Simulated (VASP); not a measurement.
# Pa in VASP: further runs, part 2 of 3

VASP 6.6.1. Earlier steps stand in the parts before.

### Step 3. Single point, PBE

Input file INCAR:

```
ALGO     = Normal         # electronic algorithm
EDIFF    = 1E-7           # SCF threshold, eV
ENCUT    = 520            # plane-wave cutoff, eV
GGA      = PE             # functional
ISIF     = 2              # what is computed and relaxed
ISMEAR   = -1             # smearing method
LASPH    = True           # aspherical terms in the spheres
LCHARG   = False          # write CHGCAR
LREAL    = False          # projectors in reciprocal space
LWAVE    = False          # write WAVECAR
NBANDS   = 34             # bands
NELM     = 100            # most SCF steps
PREC     = Accurate       # precision mode
SIGMA    = 0.08           # smearing width, eV
```

Input file KPOINTS:

```
k-points
0
Gamma
  4 4 7
```

Input file POSCAR:

```
Pa
1.0
   -3.9250000000      3.9250000000      3.2380000000
    3.9250000000     -3.9250000000      3.2380000000
    1.9625000000      1.9625000000     -1.6190000000
Pa
4
Direct
    0.0144604760      0.0041749982      0.0031523567
   -0.0013374727      0.5027567948     -0.0130415287
    0.4859740540     -0.0093162645      0.0022433121
    0.5009029157      0.5023843170      0.0076461146
```

Potentials or basis: VASP PAW PBE potentials, release 64 (Pa).

Run with:

```
cat potpaw_PBE.64/Pa/POTCAR > POTCAR
mpirun -np 1 vasp_std > vasp.out
```

OUTCAR:

```text
EDIFF = 1E-7
   ENCUT = 520
   GGA = PE
   ISIF = 2
   ISMEAR = -1
   LASPH = True
   LREAL = False
   NELM = 100
   PREC = Accurate

 ion  position               nearest neighbor table
   1  0.014  0.004  0.003-   3 3.07   2 3.16   4 3.18   4 3.20   4 3.23   2 3.27   4 3.30   3 3.35

   2  0.999  0.503  0.987-   3 3.13   1 3.16   3 3.20   4 3.21   4 3.22   3 3.23   1 3.27   3 3.34

   3  0.486  0.991  0.002-   1 3.07   2 3.13   4 3.19   2 3.20   2 3.23   4 3.24   2 3.34   1 3.35

   4  0.501  0.502  0.008-   1 3.18   3 3.19   1 3.20   2 3.21   2 3.22   1 3.23   3 3.24   1 3.30

  Warning from LATTYP: Got some problem with cell dimensions!
  Tried to take original basis but could not verify dimensions!
  LATTYP: Found a base centered monoclinic cell.
 ALAT       =     6.4261881392
 B/A-ratio  =     1.7275523567
 C/A-ratio  =     0.5000000000
 COS(beta)  =    -0.4922185726

  Lattice vectors:

 A1 = (   1.9625000000,  -5.8875000000,  -1.6190000000)
 A2 = (  -5.8875000000,   1.9625000000,  -1.6190000000)
 A3 = (   1.9625000000,   1.9625000000,  -1.6190000000)

Analysis of symmetry for initial positions (statically):
=====================================================================
 Subroutine PRICEL returns:
 Original cell was already a primitive cell.

 Routine SETGRP: Setting up the symmetry group for a
 base centered monoclinic supercell.

 Subroutine GETGRP returns: Found  1 space group operations
 (whereof  1 operations were pure point group operations)
 out of a pool of  4 trial point group operations.

The static configuration has the point symmetry C_1 .

Analysis of symmetry for dynamics (positions and initial velocities):
=====================================================================
 Subroutine PRICEL returns:
 Original cell was already a primitive cell.

 Routine SETGRP: Setting up the symmetry group for a
 base centered monoclinic supercell.

 Subroutine GETGRP returns: Found  1 space group operations
 (whereof  1 operations were pure point group operations)
 out of a pool of  4 trial point group operations.

The dynamic configuration has the point symmetry C_1 .

 Subroutine INISYM returns: Found  1 space group operations
 (whereof  1 operations are pure point group operations),
 and found     1 'primitive' translations

----------------------------------------------------------------------------------------

                                     Primitive cell

  volume of cell :      99.7668

  direct lattice vectors                    reciprocal lattice vectors
    -3.925000000  3.925000000  3.238000000     0.000000000  0.127388535  0.154416306
     3.925000000 -3.925000000  3.238000000     0.127388535  0.000000000  0.154416306
     1.962500000  1.962500000 -1.619000000     0.254777070  0.254777070  0.000000000

  length of vectors
     6.426188139  6.426188139  3.213094070     0.200180505  0.200180505  0.360309188

  position of ions in fractional coordinates (direct lattice)
     0.014460476  0.004174998  0.003152357
     0.998662527  0.502756795  0.986958471
     0.485974054  0.990683735  0.002243312
     0.500902916  0.502384317  0.007646115

  ion indices of the primitive-cell ions
   primitive index   ion index
                 1           1
                 2           2
                 3           3
                 4           4

----------------------------------------------------------------------------------------

 KPOINTS: k-points

Automatic generation of k-mesh.
 Grid dimensions read from file:
 generate k-points for:    4    4    7

 Generating k-lattice:

  Cartesian coordinates                     Fractional coordinates (reciprocal lattice)
     0.000000000  0.031847134  0.038604077     0.250000000 -0.000000000  0.000000000
     0.031847134  0.000000000  0.038604077    -0.000000000  0.250000000  0.000000000
     0.036396724  0.036396724  0.000000000     0.000000000  0.000000000  0.142857143

  Length of vectors
     0.050045126  0.050045126  0.051472741

  Shift w.r.t. Gamma in fractional coordinates (k-lattice)
     0.000000000  0.000000000  0.000000000

 Subroutine IBZKPT returns following result:
 ===========================================

 Found     58 irreducible k-points:

 Following reciprocal coordinates:
            Coordinates               Weight
  0.000000  0.000000  0.000000      1.000000
  0.250000  0.000000 -0.000000      2.000000
 -0.000000 -0.250000  0.000000      2.000000
  0.500000  0.000000 -0.000000      1.000000
  0.000000  0.500000 -0.000000      1.000000
  0.250000  0.250000 -0.000000      2.000000
[... 16 lines left out ...]
  0.500000  0.500000  0.142857      2.000000
 -0.250000  0.500000  0.142857      2.000000
 [... further k-points ...]
   k-points           NKPTS =     58   k-points in BZ     NKDIM =     58   number of bands    NBANDS=     34
   number of dos      NEDOS =    301   number of ions     NIONS =      4
   total plane-waves  NPLWV =  55296
   dimension x,y,z NGX =    48 NGY =   48 NGZ =   24
   dimension x,y,z NGXF=    96 NGYF=   96 NGZF=   48
   ions per type =               4
   NGX,Y,Z   is equivalent  to a cutoff of  12.42, 12.42, 12.42 a.u.
   NGXF,Y,Z  is equivalent  to a cutoff of  24.84, 24.84, 24.84 a.u.
 SYSTEM =  unknown system
   PREC   = accura    normal or accurate (medium, high low for compatibility)
   ISTART =      0    job   : 0-new  1-cont  2-samecut
   ICHARG =      2    charge: 1-file 2-atom 10-const
   ISPIN  =      1    spin polarized calculation?
   LNONCOLLINEAR =      F non collinear calculations
   LSORBIT =      F    spin-orbit coupling
   LASPH  =      T    aspherical Exc in radial PAW
   ENCUT  =  520.0 eV  38.22 Ry    6.18 a.u.  11.95 11.95  5.97*2*pi/ulx,y,z
   NELM   =    100;   NELMIN=  2; NELMDL= -5     # of ELM steps
   EDIFF  = 0.1E-06   stopping-criterion for ELM
   LREAL  =      F    real-space projection
   EDIFFG = 0.1E-05   stopping-criterion for IOM
   NSW    =      0    number of steps for IOM
   IBRION =     -1    ionic relax: 0-MD 1-quasi-New 2-CG
   NFREE  =      0    steps in history (QN), initial steepest desc. (CG)
   ISIF   =      2    stress and relaxation
   ISYM   =      2    0-nonsym 1-usesym 2-fastsym
   POTIM  = 0.5000    time-step for ionic-motion
   TEBEG  =    0.0;   TEEND  =   0.0 temperature during run
   PSTRESS=    0.0 pullay stress
   NELECT =      52.0000    total number of electrons
   NUPDOWN=      -1.0000    fix difference up-down
   EMIN   =  10.00;   EMAX   =-10.00  energy-range for DOS
   EFERMI =   0.00;   METHOD = LEGACY
   ISMEAR =    -1;   SIGMA  =   0.08  broadening in eV -4-tet -1-fermi 0-gaus
   EFERMI_NEDOS =   21; number of points for ismear=-14 and -15
   IALGO  =     38    algorithm
   IMIX   =      4    mixing-type and parameters
     AMIX     =   0.40;   BMIX     =  1.00
     AMIX_MAG =   1.60;   BMIX_MAG =  1.00
  volume/ion in A,a.u.               =      24.94       168.31
  Fermi-wavevector in a.u.,A,eV,Ry     =   1.317490  2.489695 23.616708  1.735779
  Thomas-Fermi vector in A             =   2.447527
   LORBIT       =      0    0 simple, 1 ext, 2 COOP (PROOUT), +10 PAW based schemes
   GGA     = PE    functional components
   LHFCALC =     F    Hartree Fock is set to
   AEXX    =    0.0000 exact exchange contribution
   IVDW    =     0    specifies the selected vdW correction
   LEPSILON=     F    determine dielectric tensor
   LRPA    =     F    only Hartree local field effects (RPA)
 non-spin polarized calculation
  energy-cutoff  :      520.00
  volume of cell :       99.77
 maximum number of plane-waves:      2708
   NGX = 23   NGY = 23   NGZ = 11

 number of electron      52.0000000 magnetization

 Free energy of the ion-electron system (eV)
  ---------------------------------------------------
  ext. energy  EPLUGINS =         0.00000000
  ---------------------------------------------------
  free energy    TOTEN  =       -37.55780777 eV

  energy without entropy =      -37.32535954  energy(sigma->0) =      -37.44158366

 E-fermi :  12.8199     XC(G=0): -12.1559

 val. band max:       12.8120282745   @ k =  -0.2500  -0.2500   0.1429
 cond. band min:      12.8198834799   @ k =  -0.2500   0.2500   0.1429
 fundamental gap:      0.0078552054
 Fermi energy:        12.8198812509

 k-point     1 :       0.0000    0.0000    0.0000
  band No.  band energies     occupation
      1     -29.2189      2.00000
      2     -28.7970      2.00000
      3     -28.6401      2.00000
      4     -28.6288      2.00000
      5      -7.5452      2.00000
      6      -7.5160      2.00000
[... 877 lines left out ...]
     33      13.6920      0.00004
     34      13.8860      0.00000

 [... further k-points ...]
[... 5 lines left out ...]
  --------------------------------------------------------------------------------------
  -------------------------------------------------------------------------------------
  Total       -0.1406749     -0.1361058     -0.6253762     -0.1721980      0.4769668      0.6725560
  in kB       -2.2591292     -2.1857526    -10.0430529     -2.7653653      7.6597136     10.8007242
  external PRESSURE =      -4.8293116 kB  Pullay stress =       0.0000000 kB

 VOLUME and BASIS-vectors are now :
 -----------------------------------------------------------------------------
  energy-cutoff  :      520.00
  volume of cell :       99.77
      direct lattice vectors                 reciprocal lattice vectors
    -3.925000000  3.925000000  3.238000000     0.000000000  0.127388535  0.154416306
     3.925000000 -3.925000000  3.238000000     0.127388535  0.000000000  0.154416306
     1.962500000  1.962500000 -1.619000000     0.254777070  0.254777070  0.000000000

 POSITION                                       TOTAL-FORCE (eV/Angst)
 -----------------------------------------------------------------------------------
     -0.03418      0.04656      0.05524         0.288009     -0.361796     -0.365448
     -0.00952      3.88334      3.26371        -0.147339      0.035790     -0.548411
      1.98539     -1.97658      4.77779        -0.137505      0.248565      0.682112
      0.02082      0.00919      3.23626        -0.003165      0.077441      0.231747
 -----------------------------------------------------------------------------------
    total drift:                               -0.000086      0.000057      0.000117

  FREE ENERGIE OF THE ION-ELECTRON SYSTEM (eV)
  ---------------------------------------------------
  free  energy   TOTEN  =       -37.5578077728 eV

  energy  without entropy=      -37.3253595400  energy(sigma->0) =      -37.44158366
```

It took 3.3 min on 1 thread of AMD EPYC 9R45 (Zen 5), shared host; peak memory 0.3 GiB.

What came out:

```yaml
Free_energy: -37.5578 eV
Pressure: -0.5 GPa
Largest_force: 0.739 eV/Å
Band_gap_on_the_k_mesh: zero (bands 26 and 27 overlap by 0.76 eV)
```

Forces in eV/Å, atoms in the order of the input:
```
Pa   0.288 -0.362 -0.365
Pa  -0.147  0.036 -0.548
Pa  -0.138  0.249  0.682
Pa  -0.003  0.077  0.232
```

Stress tensor (GPa, compression positive):
```
-0.23 -0.28  1.08
-0.28 -0.22  0.77
 1.08  0.77 -1.00
```

Levels at points of the mesh, in eV from the Fermi level:
```
           k point  band 23  band 24  band 25  band 26  band 27  band 28  band 29  band 30
(0.00, 0.00, 0.00)    -0.47    -0.35    -0.34    -0.23     0.08     0.09     0.24     0.59
(0.50, 0.00, 0.00)    -0.23    -0.19    -0.13    -0.02     0.15     0.16     0.28     0.38
(0.00, 0.50, 0.00)    -0.25    -0.16    -0.08     0.02     0.08     0.16     0.30     0.33
(0.50, 0.50, 0.00)    -0.43    -0.42    -0.37    -0.20     0.19     0.20     0.24     0.30
```

Caveat: spin-orbit coupling is left out, which moves the levels of the heavy elements.

(Part 2 of 3 ends here.)
